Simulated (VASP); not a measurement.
# SiBiPt2 (P-6m2) in VASP: single point with PBE

Aim: the single point of SiBiPt2 with PBE.

Program: VASP 6.6.1. These are calculated values, not measurements. Logs are shortened: lines on timing, memory, paths and dates and some standing lists are left out, and cuts for length are marked.

## 1. The cell of the first run

Symmetry: P-6m2, No. 187, hexagonal system. The conventional cell has a = 4.352 Å, b = 4.352 Å, c = 5.511 Å, α = 90.00°, β = 90.00°, γ = 120.00°. Around Bi (site symmetry -6m2) lie 6 Pt at 2.87 Å. Pt (site symmetry 3m) has 2 Pt at 2.75 to 2.76 Å and 3 Si at 2.86 Å and 3 Bi at 2.87 Å as nearest neighbours. Si (site symmetry -6m2) is surrounded by 6 Pt at 2.86 Å.

The cell comes from a database or a generator and needn't be the stable form of this composition.

## 2. Single point, PBE (Pb replaced by Si, lengths x 0.963, strained and moved within the space group)

Contents of INCAR:

```
ALGO     = Normal         # electronic algorithm
EDIFF    = 1E-6           # SCF threshold, eV
ENCUT    = 520            # plane-wave cutoff, eV
GGA      = PE             # functional
ISIF     = 2              # what is computed and relaxed
ISMEAR   = 0              # smearing method
LASPH    = T              # aspherical terms in the spheres
LCHARG   = F              # write CHGCAR
LREAL    = F              # projectors in reciprocal space
LWAVE    = F              # write WAVECAR
NBANDS   = 28             # bands
NELM     = 100            # most SCF steps
PREC     = Accurate       # precision mode
SIGMA    = 0.1            # smearing width, eV
```

Contents of KPOINTS:

```
k-points
0
Gamma
  12 12 8
```

Contents of POSCAR:

```
SiBiPt2
1.0
    4.3518913519      0.0000000000      0.0000000000
   -2.1759456759      3.7688484652      0.0000000000
    0.0000000000      0.0000000000      5.5106487485
Bi Pt Si
1 2 1
Direct
    0.3333333333      0.6666666667      0.0000000000
    0.0000000000      0.0000000000      0.2501881200
    0.0000000000      0.0000000000      0.7498118800
    0.6666666667      0.3333333333      0.5000000000
```

Potentials or basis: VASP PAW PBE potentials, release 64 (Bi_d, Pt, Si).

On the command line:

```bash
cat potpaw_PBE.64/Bi_d/POTCAR potpaw_PBE.64/Pt/POTCAR potpaw_PBE.64/Si/POTCAR > POTCAR
mpirun -np 1 vasp_std > vasp.out
```

OUTCAR:

```text
EDIFF = 1E-6
   ENCUT = 520
   GGA = PE
   ISIF = 2
   ISMEAR = 0
   LASPH = T
   LREAL = F
   NELM = 100
   PREC = Accurate

 ion  position               nearest neighbor table
   1  0.333  0.667  0.000-   2 2.87   3 2.87   2 2.87   3 2.87   2 2.87   3 2.87
   2  0.000  0.000  0.250-   3 2.75   3 2.76   4 2.86   4 2.86   4 2.86   1 2.87   1 2.87   1 2.87

   3  0.000  0.000  0.750-   2 2.75   2 2.76   4 2.86   4 2.86   4 2.86   1 2.87   1 2.87   1 2.87

   4  0.667  0.333  0.500-   2 2.86   3 2.86   2 2.86   3 2.86   2 2.86   3 2.86

  LATTYP: Found a hexagonal cell.
 ALAT       =     4.3518913519
 C/A-ratio  =     1.2662652403

  Lattice vectors:

 A1 = (   4.3518913519,   0.0000000000,   0.0000000000)
 A2 = (  -2.1759456759,   3.7688484652,   0.0000000000)
 A3 = (   0.0000000000,   0.0000000000,   5.5106487485)

Analysis of symmetry for initial positions (statically):
=====================================================================
 Subroutine PRICEL returns:
 Original cell was already a primitive cell.

 Routine SETGRP: Setting up the symmetry group for a
 hexagonal supercell.

 Subroutine GETGRP returns: Found 12 space group operations
 (whereof 12 operations were pure point group operations)
 out of a pool of 24 trial point group operations.

The static configuration has the point symmetry D_3h.

Analysis of symmetry for dynamics (positions and initial velocities):
=====================================================================
 Subroutine PRICEL returns:
 Original cell was already a primitive cell.

 Routine SETGRP: Setting up the symmetry group for a
 hexagonal supercell.

 Subroutine GETGRP returns: Found 12 space group operations
 (whereof 12 operations were pure point group operations)
 out of a pool of 24 trial point group operations.

The dynamic configuration has the point symmetry D_3h.

 Subroutine INISYM returns: Found 12 space group operations
 (whereof 12 operations are pure point group operations),
 and found     1 'primitive' translations

----------------------------------------------------------------------------------------

                                     Primitive cell

  volume of cell :      90.3836

  direct lattice vectors                    reciprocal lattice vectors
     4.351891352  0.000000000  0.000000000     0.229785148  0.132666517  0.000000000
    -2.175945676  3.768848465  0.000000000     0.000000000  0.265333035  0.000000000
     0.000000000  0.000000000  5.510648749     0.000000000  0.000000000  0.181466837

  length of vectors
     4.351891352  4.351891352  5.510648749     0.265333035  0.265333035  0.181466837

  position of ions in fractional coordinates (direct lattice)
     0.333333333  0.666666667  0.000000000
     0.000000000  0.000000000  0.250188120
     0.000000000  0.000000000  0.749811880
     0.666666667  0.333333333  0.500000000

  ion indices of the primitive-cell ions
   primitive index   ion index
                 1           1
                 2           2
                 3           3
                 4           4

----------------------------------------------------------------------------------------

 KPOINTS: k-points

Automatic generation of k-mesh.
 Grid dimensions read from file:
 generate k-points for:   12   12    8

 Generating k-lattice:

  Cartesian coordinates                     Fractional coordinates (reciprocal lattice)
     0.019148762  0.011055543  0.000000000     0.083333333  0.000000000  0.000000000
     0.000000000  0.022111086  0.000000000     0.000000000  0.083333333  0.000000000
     0.000000000  0.000000000  0.022683355     0.000000000  0.000000000  0.125000000

  Length of vectors
     0.022111086  0.022111086  0.022683355

  Shift w.r.t. Gamma in fractional coordinates (k-lattice)
     0.000000000  0.000000000  0.000000000

 Subroutine IBZKPT returns following result:
 ===========================================

 Found     95 irreducible k-points:

 Following reciprocal coordinates:
            Coordinates               Weight
  0.000000  0.000000  0.000000      1.000000
  0.083333  0.000000  0.000000      6.000000
  0.166667  0.000000  0.000000      6.000000
  0.250000  0.000000  0.000000      6.000000
  0.333333  0.000000  0.000000      6.000000
  0.416667  0.000000  0.000000      6.000000
[... 16 lines left out ...]
  0.250000  0.000000  0.125000     12.000000
  0.333333  0.000000  0.125000     12.000000
 [... further k-points ...]
   k-points           NKPTS =     95   k-points in BZ     NKDIM =     95   number of bands    NBANDS=     28
   number of dos      NEDOS =    301   number of ions     NIONS =      4
   total plane-waves  NPLWV =  43008
   dimension x,y,z NGX =    32 NGY =   32 NGZ =   42
   dimension x,y,z NGXF=    64 NGYF=   64 NGZF=   84
   ions per type =               1   2   1
   NGX,Y,Z   is equivalent  to a cutoff of  12.22, 12.22, 12.67 a.u.
   NGXF,Y,Z  is equivalent  to a cutoff of  24.45, 24.45, 25.34 a.u.
 SYSTEM =  unknown system
   PREC   = accura    normal or accurate (medium, high low for compatibility)
   ISTART =      0    job   : 0-new  1-cont  2-samecut
   ICHARG =      2    charge: 1-file 2-atom 10-const
   ISPIN  =      1    spin polarized calculation?
   LNONCOLLINEAR =      F non collinear calculations
   LSORBIT =      F    spin-orbit coupling
   LASPH  =      T    aspherical Exc in radial PAW
   ENCUT  =  520.0 eV  38.22 Ry    6.18 a.u.   8.09  8.09 10.25*2*pi/ulx,y,z
   NELM   =    100;   NELMIN=  2; NELMDL= -5     # of ELM steps
   EDIFF  = 0.1E-05   stopping-criterion for ELM
   LREAL  =      F    real-space projection
   EDIFFG = 0.1E-04   stopping-criterion for IOM
   NSW    =      0    number of steps for IOM
   IBRION =     -1    ionic relax: 0-MD 1-quasi-New 2-CG
   NFREE  =      0    steps in history (QN), initial steepest desc. (CG)
   ISIF   =      2    stress and relaxation
   ISYM   =      2    0-nonsym 1-usesym 2-fastsym
   POTIM  = 0.5000    time-step for ionic-motion
   TEBEG  =    0.0;   TEEND  =   0.0 temperature during run
   PSTRESS=    0.0 pullay stress
   NELECT =      39.0000    total number of electrons
   NUPDOWN=      -1.0000    fix difference up-down
   EMIN   =  10.00;   EMAX   =-10.00  energy-range for DOS
   EFERMI =   0.00;   METHOD = LEGACY
   ISMEAR =     0;   SIGMA  =   0.10  broadening in eV -4-tet -1-fermi 0-gaus
   EFERMI_NEDOS =   21; number of points for ismear=-14 and -15
   IALGO  =     38    algorithm
   IMIX   =      4    mixing-type and parameters
     AMIX     =   0.40;   BMIX     =  1.00
     AMIX_MAG =   1.60;   BMIX_MAG =  1.00
  volume/ion in A,a.u.               =      22.60       152.48
  Fermi-wavevector in a.u.,A,eV,Ry     =   1.237086  2.337754 20.822107  1.530382
  Thomas-Fermi vector in A             =   2.371668
   LORBIT       =      0    0 simple, 1 ext, 2 COOP (PROOUT), +10 PAW based schemes
   GGA     = PE    functional components
   LHFCALC =     F    Hartree Fock is set to
   AEXX    =    0.0000 exact exchange contribution
   IVDW    =     0    specifies the selected vdW correction
   LEPSILON=     F    determine dielectric tensor
   LRPA    =     F    only Hartree local field effects (RPA)
 non-spin polarized calculation
 Gauss-broadening in eV      SIGMA  =   0.10
  energy-cutoff  :      520.00
  volume of cell :       90.38
 maximum number of plane-waves:      2456
   NGX = 17   NGY = 17   NGZ = 21

 number of electron      39.0000001 magnetization

 Free energy of the ion-electron system (eV)
  ---------------------------------------------------
  ext. energy  EPLUGINS =         0.00000000
  ---------------------------------------------------
  free energy    TOTEN  =       -21.85607165 eV

  energy without entropy =      -21.84508556  energy(sigma->0) =      -21.85057861

 E-fermi :   7.1985     XC(G=0): -10.7324

 val. band max:        7.1952845608   @ k =   0.3333   0.3333   0.1250
 cond. band min:       7.2031210569   @ k =   0.2500   0.1667   0.5000
 fundamental gap:      0.0078364961
 Fermi energy:         7.1985311518

 k-point     1 :       0.0000    0.0000    0.0000
  band No.  band energies     occupation
      1     -15.6577      2.00000
      2     -15.6577      2.00000
      3     -15.6527      2.00000
      4     -15.6468      2.00000
      5     -15.6468      2.00000
      6      -4.8673      2.00000
[... 20 lines left out ...]
     27      13.0900      0.00000
     28      15.2211      0.00000

 k-point     2 :       0.0833    0.0000    0.0000
  band No.  band energies     occupation
      1     -15.6580      2.00000
      2     -15.6576      2.00000
      3     -15.6522      2.00000
      4     -15.6467      2.00000
      5     -15.6457      2.00000
      6      -4.8134      2.00000
[... 20 lines left out ...]
     27      13.3738      0.00000
     28      14.3459      0.00000

 k-point     3 :       0.1667    0.0000    0.0000
  band No.  band energies     occupation
      1     -15.6590      2.00000
      2     -15.6574      2.00000
      3     -15.6514      2.00000
      4     -15.6461      2.00000
      5     -15.6428      2.00000
      6      -4.6593      2.00000
[... 20 lines left out ...]
     27      13.5717      0.00000
     28      14.0768      0.00000

 k-point     4 :       0.2500    0.0000    0.0000
  band No.  band energies     occupation
      1     -15.6603      2.00000
      2     -15.6571      2.00000
      3     -15.6515      2.00000
      4     -15.6442      2.00000
      5     -15.6389      2.00000
      6      -4.4300      2.00000
[... 578 lines left out ...]
     27      13.8015      0.00000
     28      13.9732      0.00000

 k-point    23 :       0.2500    0.0000    0.1250
  band No.  band energies     occupation
      1     -15.6603      2.00000
      2     -15.6572      2.00000
      3     -15.6514      2.00000
      4     -15.6441      2.00000
      5     -15.6389      2.00000
      6      -4.4024      2.00000
[... 20 lines left out ...]
     27      13.9179      0.00000
     28      14.7709      0.00000

 k-point    24 :       0.3333    0.0000    0.1250
  band No.  band energies     occupation
      1     -15.6616      2.00000
      2     -15.6569      2.00000
      3     -15.6520      2.00000
      4     -15.6415      2.00000
      5     -15.6349      2.00000
      6      -4.1543      2.00000
[... 20 lines left out ...]
     27      13.8199      0.00000
     28      14.8406      0.00000

 [... further k-points ...]
[... 5 lines left out ...]
  --------------------------------------------------------------------------------------
  -------------------------------------------------------------------------------------
  Total       -6.1617254     -6.1617254     -4.1657825     -0.0000000      0.0000000      0.0000000
  in kB     -109.2253566   -109.2253566    -73.8444268     -0.0000000      0.0000000      0.0000000
  external PRESSURE =     -97.4317134 kB  Pullay stress =       0.0000000 kB

 VOLUME and BASIS-vectors are now :
 -----------------------------------------------------------------------------
  energy-cutoff  :      520.00
  volume of cell :       90.38
      direct lattice vectors                 reciprocal lattice vectors
     4.351891352  0.000000000  0.000000000     0.229785148  0.132666517  0.000000000
    -2.175945676  3.768848465  0.000000000     0.000000000  0.265333035  0.000000000
     0.000000000  0.000000000  5.510648749     0.000000000  0.000000000  0.181466837

 POSITION                                       TOTAL-FORCE (eV/Angst)
 -----------------------------------------------------------------------------------
     -0.00000      2.51257      0.00000         0.000000      0.000000      0.000000
      0.00000      0.00000      1.37870        -0.000000      0.000000      1.379834
      0.00000      0.00000      4.13195        -0.000000      0.000000     -1.379834
      2.17595      1.25628      2.75532         0.000000      0.000000      0.000000
 -----------------------------------------------------------------------------------
    total drift:                                0.000000     -0.000000     -0.000000

  FREE ENERGIE OF THE ION-ELECTRON SYSTEM (eV)
  ---------------------------------------------------
  free  energy   TOTEN  =       -21.8560716532 eV

  energy  without entropy=      -21.8450855600  energy(sigma->0) =      -21.85057861
```

Wall time 2.6 min (1 thread of AMD EPYC 7R13 (Zen 3), shared host); peak memory 0.34 GiB.

Results:

```
Free energy            : -21.8561 eV
Pressure               : -9.7 GPa
Largest force          : 1.380 eV/Å
Band gap on the k mesh : none (metal or under the smearing width)
```

Forces on the atoms (eV/Å):
```
Bi   0.000  0.000  0.000
Pt   0.000  0.000  1.380
Pt   0.000  0.000 -1.380
Si   0.000  0.000  0.000
```

Stress tensor (GPa, compression positive):
```
-10.92   0.00   0.00
  0.00 -10.92   0.00
  0.00   0.00  -7.38
```

Levels at points of the mesh, in eV from the Fermi level:
```
           k point  band 16  band 17  band 18  band 19  band 20  band 21  band 22  band 23
(0.00, 0.00, 0.00)    -1.31    -1.31     0.70     0.70     1.35     2.42     2.99     3.01
(0.50, 0.00, 0.00)    -1.83    -1.75    -1.70    -1.40    -1.31    -0.69     2.46     4.45
(0.00, 0.00, 0.50)    -2.70    -2.70    -1.03    -0.46     2.61     2.61     2.83     2.83
(0.50, 0.00, 0.50)    -2.43    -2.37    -2.22    -2.21     0.92     1.17     1.59     1.95
```

Caveat: spin-orbit coupling is left out, which moves the levels of the heavy elements; forces of over 1 eV/Å show positions far from the minimum, so gaps and moduli don't describe the material at rest.
